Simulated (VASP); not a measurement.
# NaTl (I4_1/amd) in VASP: further runs

Runs on NaTl. Level: PBEsol. Tasks: electric field gradients.

Everything below comes from runs of VASP 6.6.1. Logs are shortened: lines on timing, memory, paths and dates and some standing lists are left out, and cuts for length are marked.

**1. The cell of the first run**

It takes space group I4_1/amd (No. 141, tetragonal). The conventional cell has a = 5.283 Å, b = 5.283 Å, c = 7.620 Å, α = 90.00°, β = 90.00°, γ = 90.00°. Within 4.3 Å of Na (site symmetry -4m2) lie 4 Na at 3.26 Å and 10 Tl at 3.26 to 3.81 Å. Tl (site symmetry -4m2) has 10 Na at 3.26 to 3.81 Å and 4 Tl at 3.26 Å within 4.3 Å.

**2. Electric field gradients, PBEsol (zz strain of +2 %)**

The input, INCAR:

```
SYSTEM = NaTl
PREC = Accurate
ENCUT = 520
EDIFF = 1E-8
ISMEAR = -1
SIGMA = 0.05
LREAL = .FALSE.
LASPH = .TRUE.
NELM = 80
ALGO = Normal
ISIF = 2
LWAVE = .FALSE.
LCHARG = .FALSE.
GGA = PS
LEFG = .TRUE.
NBANDS = 28
```

The input, KPOINTS:

```
regular mesh
0
G
  10 10 10
  0 0 0
```

The input, POSCAR:

```
NaTl
1.0
    0.0000000000      3.7353000000      3.8100060000
    3.7353000000      0.0000000000      3.8100060000
    3.7353000000      3.7353000000      0.0000000000
Na Tl
2 2
Direct
    0.5000000000      0.5000000000      0.5000000000
    0.7500000000      0.7500000000      0.7500000000
    0.0000000000      0.0000000000      0.0000000000
    0.2500000000      0.2500000000      0.2500000000
```

Potentials or basis: VASP PAW PBE potentials, release 64 (Na_pv, Tl_d).

Started as:

```console
$ cat potpaw_PBE.64/Na_pv/POTCAR potpaw_PBE.64/Tl_d/POTCAR > POTCAR
$ mpirun -np 1 vasp_std > vasp.out
```

OUTCAR:

```text
SYSTEM = NaTl
   PREC = Accurate
   ENCUT = 520
   EDIFF = 1E-8
   ISMEAR = -1
   LREAL = .FALSE.
   LASPH = .TRUE.
   NELM = 80
   ISIF = 2
   GGA = PS

 ion  position               nearest neighbor table
   1  0.500  0.500  0.500-   4 3.26   4 3.26   4 3.26   4 3.26
   2  0.750  0.750  0.750-   3 3.26   3 3.26   3 3.26   3 3.26
   3  0.000  0.000  0.000-   2 3.26   2 3.26   2 3.26   2 3.26   4 3.26   4 3.26   4 3.26   4 3.26

   4  0.250  0.250  0.250-   3 3.26   3 3.26   3 3.26   1 3.26   3 3.26   1 3.26   1 3.26   1 3.26

  LATTYP: Found a body centered tetragonal cell.
 ALAT       =     5.2825119195
 C/A-ratio  =     1.4424978336

  Lattice vectors:

 A1 = (  -3.7353000000,   0.0000000000,   3.8100060000)
 A2 = (   3.7353000000,   0.0000000000,   3.8100060000)
 A3 = (   0.0000000000,   3.7353000000,  -3.8100060000)

Analysis of symmetry for initial positions (statically):
=====================================================================
 Subroutine PRICEL returns:
 Original cell was already a primitive cell.

 Routine SETGRP: Setting up the symmetry group for a
 body centered tetragonal supercell.

 Subroutine GETGRP returns: Found 16 space group operations
 (whereof  8 operations were pure point group operations)
 out of a pool of 16 trial point group operations.

The static configuration has the point symmetry D_2d.
 The point group associated with its full space group is D_4h.

Analysis of symmetry for dynamics (positions and initial velocities):
=====================================================================
 Subroutine PRICEL returns:
 Original cell was already a primitive cell.

 Routine SETGRP: Setting up the symmetry group for a
 body centered tetragonal supercell.

 Subroutine GETGRP returns: Found 16 space group operations
 (whereof  8 operations were pure point group operations)
 out of a pool of 16 trial point group operations.

The dynamic configuration has the point symmetry D_2d.
 The point group associated with its full space group is D_4h.

 Subroutine INISYM returns: Found 16 space group operations
 (whereof  8 operations are pure point group operations),
 and found     1 'primitive' translations

----------------------------------------------------------------------------------------

                                     Primitive cell

  volume of cell :     106.3180

  direct lattice vectors                    reciprocal lattice vectors
     0.000000000  3.735300000  3.810006000    -0.133858057  0.133858057  0.131233389
     3.735300000  0.000000000  3.810006000     0.133858057 -0.133858057  0.131233389
     3.735300000  3.735300000  0.000000000     0.133858057  0.133858057 -0.131233389

  length of vectors
     5.335598543  5.335598543  5.282511920     0.230343572  0.230343572  0.230343572

  position of ions in fractional coordinates (direct lattice)
     0.500000000  0.500000000  0.500000000
     0.750000000  0.750000000  0.750000000
     0.000000000  0.000000000  0.000000000
     0.250000000  0.250000000  0.250000000

  ion indices of the primitive-cell ions
   primitive index   ion index
                 1           1
                 2           2
                 3           3
                 4           4

----------------------------------------------------------------------------------------

 KPOINTS: regular mesh

Automatic generation of k-mesh.
 Grid dimensions read from file:
 generate k-points for:   10   10   10

 Generating k-lattice:
[... 41 lines left out ...]
  0.300000  0.300000  0.000000      2.000000
  0.400000  0.300000  0.000000      8.000000
 [... further k-points ...]
   k-points           NKPTS =    102   k-points in BZ     NKDIM =    102   number of bands    NBANDS=     28
   number of dos      NEDOS =    301   number of ions     NIONS =      4
   total plane-waves  NPLWV =  64000
   dimension x,y,z NGX =    40 NGY =   40 NGZ =   40
   dimension x,y,z NGXF=    80 NGYF=   80 NGZF=   80
   ions per type =               2   2
   NGX,Y,Z   is equivalent  to a cutoff of  12.46, 12.46, 12.59 a.u.
   NGXF,Y,Z  is equivalent  to a cutoff of  24.93, 24.93, 25.18 a.u.
 SYSTEM =  NaTl
   PREC   = accura    normal or accurate (medium, high low for compatibility)
   ISTART =      0    job   : 0-new  1-cont  2-samecut
   ICHARG =      2    charge: 1-file 2-atom 10-const
   ISPIN  =      1    spin polarized calculation?
   LNONCOLLINEAR =      F non collinear calculations
   LSORBIT =      F    spin-orbit coupling
   LASPH  =      T    aspherical Exc in radial PAW
   ENCUT  =  520.0 eV  38.22 Ry    6.18 a.u.   9.92  9.92  9.82*2*pi/ulx,y,z
   NELM   =     80;   NELMIN=  2; NELMDL= -5     # of ELM steps
   EDIFF  = 0.1E-07   stopping-criterion for ELM
   LREAL  =      F    real-space projection
   EDIFFG = 0.1E-06   stopping-criterion for IOM
   NSW    =      0    number of steps for IOM
   IBRION =     -1    ionic relax: 0-MD 1-quasi-New 2-CG
   NFREE  =      0    steps in history (QN), initial steepest desc. (CG)
   ISIF   =      2    stress and relaxation
   ISYM   =      2    0-nonsym 1-usesym 2-fastsym
   POTIM  = 0.5000    time-step for ionic-motion
   TEBEG  =    0.0;   TEEND  =   0.0 temperature during run
   PSTRESS=    0.0 pullay stress
   NELECT =      40.0000    total number of electrons
   NUPDOWN=      -1.0000    fix difference up-down
   EMIN   =  10.00;   EMAX   =-10.00  energy-range for DOS
   EFERMI =   0.00;   METHOD = LEGACY
   ISMEAR =    -1;   SIGMA  =   0.05  broadening in eV -4-tet -1-fermi 0-gaus
   EFERMI_NEDOS =   21; number of points for ismear=-14 and -15
   IALGO  =     38    algorithm
   IMIX   =      4    mixing-type and parameters
     AMIX     =   0.40;   BMIX     =  1.00
     AMIX_MAG =   1.60;   BMIX_MAG =  1.00
  volume/ion in A,a.u.               =      26.58       179.37
  Fermi-wavevector in a.u.,A,eV,Ry     =   1.181842  2.233357 19.003933  1.396750
  Thomas-Fermi vector in A             =   2.318107
   LORBIT       =      0    0 simple, 1 ext, 2 COOP (PROOUT), +10 PAW based schemes
   GGA     = PS    functional components
   LHFCALC =     F    Hartree Fock is set to
   AEXX    =    0.0000 exact exchange contribution
   IVDW    =     0    specifies the selected vdW correction
   LEPSILON=     F    determine dielectric tensor
   LRPA    =     F    only Hartree local field effects (RPA)
 non-spin polarized calculation
  energy-cutoff  :      520.00
  volume of cell :      106.32
 maximum number of plane-waves:      2884
   NGX = 19   NGY = 19   NGZ = 19

 number of electron      40.0000008 magnetization

 Free energy of the ion-electron system (eV)
  ---------------------------------------------------
  ext. energy  EPLUGINS =         0.00000000
  ---------------------------------------------------
  free energy    TOTEN  =        -8.58947963 eV

  energy without entropy =       -8.57902604  energy(sigma->0) =       -8.58425283

 E-fermi :   4.3428     XC(G=0):  -9.0969

 val. band max:        4.3089857538   @ k =  -0.3000   0.1000   0.0000
 cond. band min:       4.3671107137   @ k =  -0.4000   0.4000   0.0000
 fundamental gap:      0.0581249598
 Fermi energy:         4.3428278838

 k-point     1 :       0.0000    0.0000    0.0000
  band No.  band energies     occupation
      1     -20.5052      2.00000
      2     -20.5019      2.00000
      3     -20.5019      2.00000
      4     -20.4664      2.00000
      5     -20.4653      2.00000
      6     -20.4653      2.00000
[... 733 lines left out ...]
     27      10.9105      0.00000
     28      11.4973      0.00000

 [... further k-points ...]

------------------------ aborting loop because EDIFF is reached ----------------------------------------

  FORCE on cell =-STRESS in cart. coord.  units (eV):
  Direction    XX          YY          ZZ          XY          YZ          ZX
  --------------------------------------------------------------------------------------
  -------------------------------------------------------------------------------------
  Total       -0.2150345     -0.2150345     -0.2749644      0.0000000     -0.0000000      0.0000000
  in kB       -3.2405009     -3.2405009     -4.1436249      0.0000000     -0.0000000      0.0000000
  external PRESSURE =      -3.5415423 kB  Pullay stress =       0.0000000 kB

 VOLUME and BASIS-vectors are now :
 -----------------------------------------------------------------------------
  energy-cutoff  :      520.00
  volume of cell :      106.32
      direct lattice vectors                 reciprocal lattice vectors
     0.000000000  3.735300000  3.810006000    -0.133858057  0.133858057  0.131233389
     3.735300000  0.000000000  3.810006000     0.133858057 -0.133858057  0.131233389
     3.735300000  3.735300000  0.000000000     0.133858057  0.133858057 -0.131233389

 POSITION                                       TOTAL-FORCE (eV/Angst)
 -----------------------------------------------------------------------------------
      3.73530      3.73530      3.81001         0.000000      0.000000      0.000000
      5.60295      5.60295      5.71501        -0.000000     -0.000000     -0.000000
      0.00000      0.00000      0.00000        -0.000000      0.000000      0.000000
      1.86765      1.86765      1.90500        -0.000000      0.000000      0.000000
 -----------------------------------------------------------------------------------
    total drift:                               -0.000000      0.000000      0.000000

  FREE ENERGIE OF THE ION-ELECTRON SYSTEM (eV)
  ---------------------------------------------------
  free  energy   TOTEN  =        -8.5894796289 eV

  energy  without entropy=       -8.5790260382  energy(sigma->0) =       -8.58425283

 Electric field gradients (V/A^2)
---------------------------------------------------------------------
 ion       V_xx      V_yy      V_zz      V_xy      V_xz      V_yz
---------------------------------------------------------------------
   1      -0.213    -0.213     0.426    -0.003    -0.002    -0.002
   2      -0.213    -0.213     0.426    -0.003    -0.002    -0.002
   3      -2.329    -2.329     4.658    -0.001    -0.001    -0.001
   4      -2.329    -2.329     4.658    -0.001    -0.001    -0.001
---------------------------------------------------------------------

 Electric field gradients after diagonalization (V/A^2)
 (convention: |V_zz| > |V_xx| > |V_yy|)
----------------------------------------------------------------------
 ion       V_xx      V_yy      V_zz     asymmetry (V_yy - V_xx)/ V_zz
----------------------------------------------------------------------
   1      -0.216    -0.211     0.426       0.012
   2      -0.216    -0.211     0.426       0.012
   3      -2.330    -2.328     4.658       0.000
   4      -2.330    -2.328     4.658       0.000
----------------------------------------------------------------------

           NMR quadrupolar parameters

 Cq : quadrupolar parameter    Cq=e*Q*V_zz/h
 eta: asymmetry parameters     (V_yy - V_xx)/ V_zz
 Q  : nuclear electric quadrupole moment in mb (millibarn)
----------------------------------------------------------------------
 ion       Cq(MHz)       eta       Q (mb)
----------------------------------------------------------------------
   1       0.001       0.012       1.000
   2       0.001       0.012       1.000
   3       0.011       0.000       1.000
   4       0.011       0.000       1.000
----------------------------------------------------------------------
```

Run time: 6.4 min. Hardware: 1 thread of Intel Xeon 8259CL, shared host; peak memory 0.41 GiB.

Results:

```yaml
Free_energy: -8.5895 eV
Pressure: -0.4 GPa
Band_gap_on_the_k_mesh: zero (bands 20 and 21 overlap by 1.18 eV)
Largest_electric_field_gradient_by_atom: Na +0.4; Tl +4.7 V/Å²
```

Stress tensor (GPa, compression positive):
```
-0.32  0.00  0.00
 0.00 -0.32  0.00
 0.00  0.00 -0.41
```

Levels at points of the mesh, in eV from the Fermi level:
| k point | band 17 | band 18 | band 19 | band 20 | band 21 | band 22 | band 23 | band 24 |
| --- | --- | --- | --- | --- | --- | --- | --- | --- |
| (0.00, 0.00, 0.00) | -8.86 | -2.92 | 0.79 | 0.84 | 0.84 | 1.65 | 1.65 | 1.72 |
| (0.50, 0.00, 0.00) | -7.60 | -5.62 | -1.31 | -0.39 | -0.29 | 2.21 | 2.30 | 3.19 |
| (0.50, 0.50, 0.00) | -6.59 | -6.59 | -1.53 | -1.53 | -0.12 | -0.12 | 6.02 | 6.02 |
| (0.50, 0.00, 0.50) | -6.54 | -6.54 | -1.61 | -1.61 | -0.20 | -0.20 | 5.98 | 5.98 |

Electric field gradients, principal values (V/Å²):
```csv
atom,least,middle,greatest (by size)
1 Na,-0.211,-0.216,0.426
2 Na,-0.211,-0.216,0.426
3 Tl,-2.328,-2.330,4.658
4 Tl,-2.328,-2.330,4.658
```

Caveat: the cell differs from its parent crystal (zz strain of +2 %); without QUAD_EFG the Cq values of the log hold for a quadrupole moment of 1 mb, not for the nuclei; the PAW data sets were made with another functional, which shifts forces and pressure a little; spin-orbit coupling is left out, which moves the levels of the heavy elements.

(Continued in part 2 of 2.)

The gap in the log of VASP goes by the Fermi energy; the results here count the filled bands.